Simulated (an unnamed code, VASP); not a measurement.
# CaSe in two plane-wave programs, part 2 of 2

Wanted: the spread between two codes on one cell, functional and k mesh. The cell is taken from a series of runs on this material, whose earlier steps may have relaxed, scaled, displaced or heated it; both programs get it as it stands.

VASP 6.6.1 and the unnamed code.

So far. Step 6 (VASP: single point, PBEsol, pair 2): The run ends at a pressure of 1.22 GPa.

## (7) Comparison

What differs besides the data sets and the points named for the pairs above, as far as they apply: the data sets hold 26 valence electrons in the unnamed code (on its default PAW (the set named soft_2) files) and 16 in VASP. Total energies have different zeros and are not compared.

Compared:

```
              quantity  unnamed  VASP  difference
gap on the k mesh (eV)   1.894  1.880      +0.014
```

A gap on the mesh is an upper bound, since the band edges may lie between its points.

## (8) VASP: single point, PBEsol, pair 3

A single point takes one fixed geometry, so differences don't come from the geometry; what else differs is listed under the comparison. The cell compared in this pair holds 50.63 Å³, against 49.59 Å³ for the pair before.

Contents of INCAR:

```
SYSTEM = CaSe
PREC = Accurate
ENCUT = 400
EDIFF = 1E-06
NELM = 120
ISMEAR = 0
SIGMA = 0.01
LREAL = .FALSE.
ALGO = Normal
GGA = PS
NBANDS = 14
LORBIT = 11
LWAVE = .FALSE.
LCHARG = .FALSE.
ISIF = 2
LASPH = .TRUE.
GGA_COMPAT = .FALSE.
EFERMI = MIDGAP
KPAR = 2
```

Contents of POSCAR:

```
CaSe
1.0
    0.0000000000      2.9361604760      2.9361604760
    2.9361604760      0.0000000000      2.9361604760
    2.9361604760      2.9361604760      0.0000000000
Se Ca
1 1
Direct
    0.5000000000      0.5000000000      0.5000000000
    0.0000000000      0.0000000000      0.0000000000
```

Contents of KPOINTS:

```
Automatic mesh
0
Gamma
7 7 7
0 0 0
```

Potentials, in the order of the species: Se and Ca_sv (PBE family, release 64).

Started as:

```
> mpirun -np 2 vasp_std
```

Numbers of over 12 decimals in the logs are rounded to 6 here.

The log of the run:

```text
[... set-up lines as in an earlier step ...]
 entering main loop
       N       E                     dE             d eps       ncg     rms          rms(c)
DAV:   1     0.876151676462E+02    0.87615E+02   -0.64855E+03   568   0.854E+02
DAV:   2    -0.657982724427E+01   -0.94195E+02   -0.90370E+02   692   0.228E+02
DAV:   3    -0.100340485082E+02   -0.34542E+01   -0.34301E+01   762   0.425E+01
DAV:   4    -0.102195788082E+02   -0.18553E+00   -0.18543E+00   780   0.831E+00
[...]
DAV:  10    -0.100723843320E+02   -0.36704E-04   -0.82798E-05   682   0.583E-02    0.140E-02
DAV:  11    -0.100723863549E+02   -0.20229E-05   -0.29279E-05   670   0.539E-02    0.551E-03
DAV:  12    -0.100723860107E+02    0.34421E-06   -0.11783E-06   504   0.910E-03
   1 F= -.10072386E+02 E0= -.10072386E+02  d E =0.000000E+00
```

Parts of OUTCAR (step 8):

```text
  Total        0.0287338      0.0287338      0.0287338      0.0000000     -0.0000000      0.0000000
  in kB        0.9093581      0.9093581      0.9093581      0.0000000     -0.0000000      0.0000000
  external PRESSURE =       0.9093581 kB  Pullay stress =       0.0000000 kB

 POSITION                                       TOTAL-FORCE (eV/Angst)
 -----------------------------------------------------------------------------------
      2.93616      2.93616      2.93616         0.000000      0.000000      0.000000
      0.00000      0.00000      0.00000        -0.000000     -0.000000     -0.000000
 -----------------------------------------------------------------------------------
    total drift:                                0.000000      0.000000      0.000000

  FREE ENERGIE OF THE ION-ELECTRON SYSTEM (eV)
  ---------------------------------------------------
  free  energy   TOTEN  =       -10.0723860107 eV

  energy  without entropy=      -10.0723860107  energy(sigma->0) =      -10.07238601

[... 1 part as in an earlier step ...]

[... 2 further parts left out ...]
[key lines of the parts left out:]
E-fermi :   3.4633
```

The run ends at a pressure of 0.09 GPa.

## (9) the unnamed code: single point, PBEsol, pair 3

The same cell, functional and mesh now go to the unnamed code, which takes its cutoff from its data sets.

The cell is taken from a series of runs on this material, whose earlier steps may have relaxed, scaled, displaced or heated it; both programs get it as it stands.

Contents of input.yaml:

```yaml
crystal:
  lattice:
    - [0.0, 2.936160476, 2.936160476]
    - [2.936160476, 0.0, 2.936160476]
    - [2.936160476, 2.936160476, 0.0]
  atoms:
    - { symbol: Se, position: [0.5, 0.5, 0.5] }
    - { symbol: Ca, position: [0.0, 0.0, 0.0] }
kpoints:
  mp_grid: { grid: [7, 7, 7] }
scf:
  occupations: { method: fixed }
hamiltonian:
  xc: pbesol
  pseudopotentials: { kind: paw }
output:
  optics:
    e_range: [0, 14]
    de: 0.05
    sigma: 0.1
    nscf_kmesh: { grid: [8, 8, 8] }
    bands: { spectra_wanted_up_to: 14 }
```

Started as:

```
> dft run input.yaml --threads 4 --pin off --max-ram 8192MiB --backend cpu --events-out ev --progress --plain --runs-dir out
```

The log of the run:

```text
[...]
Crystal: 2 atoms, lattice volume = 50.626 Å³
Basis set: ecut = 420 eV, 965 PW (Γ)
Bands: 17, of which v1, the nominal top of the filled ones, is band 13 counted from 1 (12 counted from 0)
Symmetry: 48 space group operations
[...]
k-points: 20 of 343
[...]
Fermi energy:    7.224386 eV
[...]
--- Band table (eV; the first three rows and the last of 20) ---
  k-point 0: bands = [... 9 lower, -4.6775, 7.2244, 7.2244, 7.2244, 10.5271, 10.8716, 10.8716, 10.8716]
  k-point 1: bands = [... 9 lower, -4.5496, 6.2364, 6.9053, 6.9053, 10.7789, 11.1539, 11.1539, 11.7482]
  k-point 2: bands = [... 9 lower, -4.2432, 4.8133, 6.3600, 6.3600, 10.9492, 11.8282, 11.8282, 13.2495]
  k-point 19: bands = [... 9 lower, -3.9687, 4.9967, 5.0562, 5.7692, 11.1467, 12.0899, 12.7026, 13.1207]
[key lines of the parts left out:]
SCF converged after 9 iterations
Free energy (F): -7222.039705 eV
```

Run time: 4.8 s. Hardware: 4 threads of AMD EPYC 7B13 (Zen 3), shared host; peak memory 0.7 GiB.

## (10) Differences

What differs besides the data sets and the points named for the pairs above, as far as they apply: the data sets hold 26 valence electrons in the unnamed code (on its default PAW (the set named soft_2) files) and 16 in VASP. Total energies have different zeros and are not compared.

The two programs side by side:

| quantity | unnamed code | VASP | difference |
| --- | --- | --- | --- |
| gap on the k mesh (eV) | 1.948 | 1.935 | +0.013 |

A gap on the mesh is an upper bound, since the band edges may lie between its points.

## (11) What came out

* difference in gap on the k mesh (single point, PBEsol, pair 1): 0.015 eV
* difference in gap on the k mesh (single point, PBEsol, pair 2): 0.014 eV
* difference in gap on the k mesh (single point, PBEsol, pair 3): 0.013 eV

In words: The difference in gap on the k mesh is 0.015 eV (single point, PBEsol, pair 1), within the 0.08 eV picked in this series as the mark of a large difference. The data sets hold unlike numbers of valence electrons (26 in the unnamed code and 16 in VASP), so part of the differences may come from the potentials. 5 further pairs of this series are not shown here. How closely two codes agree says nothing of how well the functional describes the real material.

[Lines on the potential files, build, host, timing and source positions are cut from VASP's logs without a mark.]

[Logs are printed without paths, hosts, clocks, repeated set-up lines and the standing remarks that a program may print on its own settings, such as how far it seeks lower states.]

[Hosts, paths, dates, database ids (printed as entryN), source tags and the programs' standing remarks are cut or masked in the printed files.]

[VASP runs that did not converge can be left out without a line of their own.]
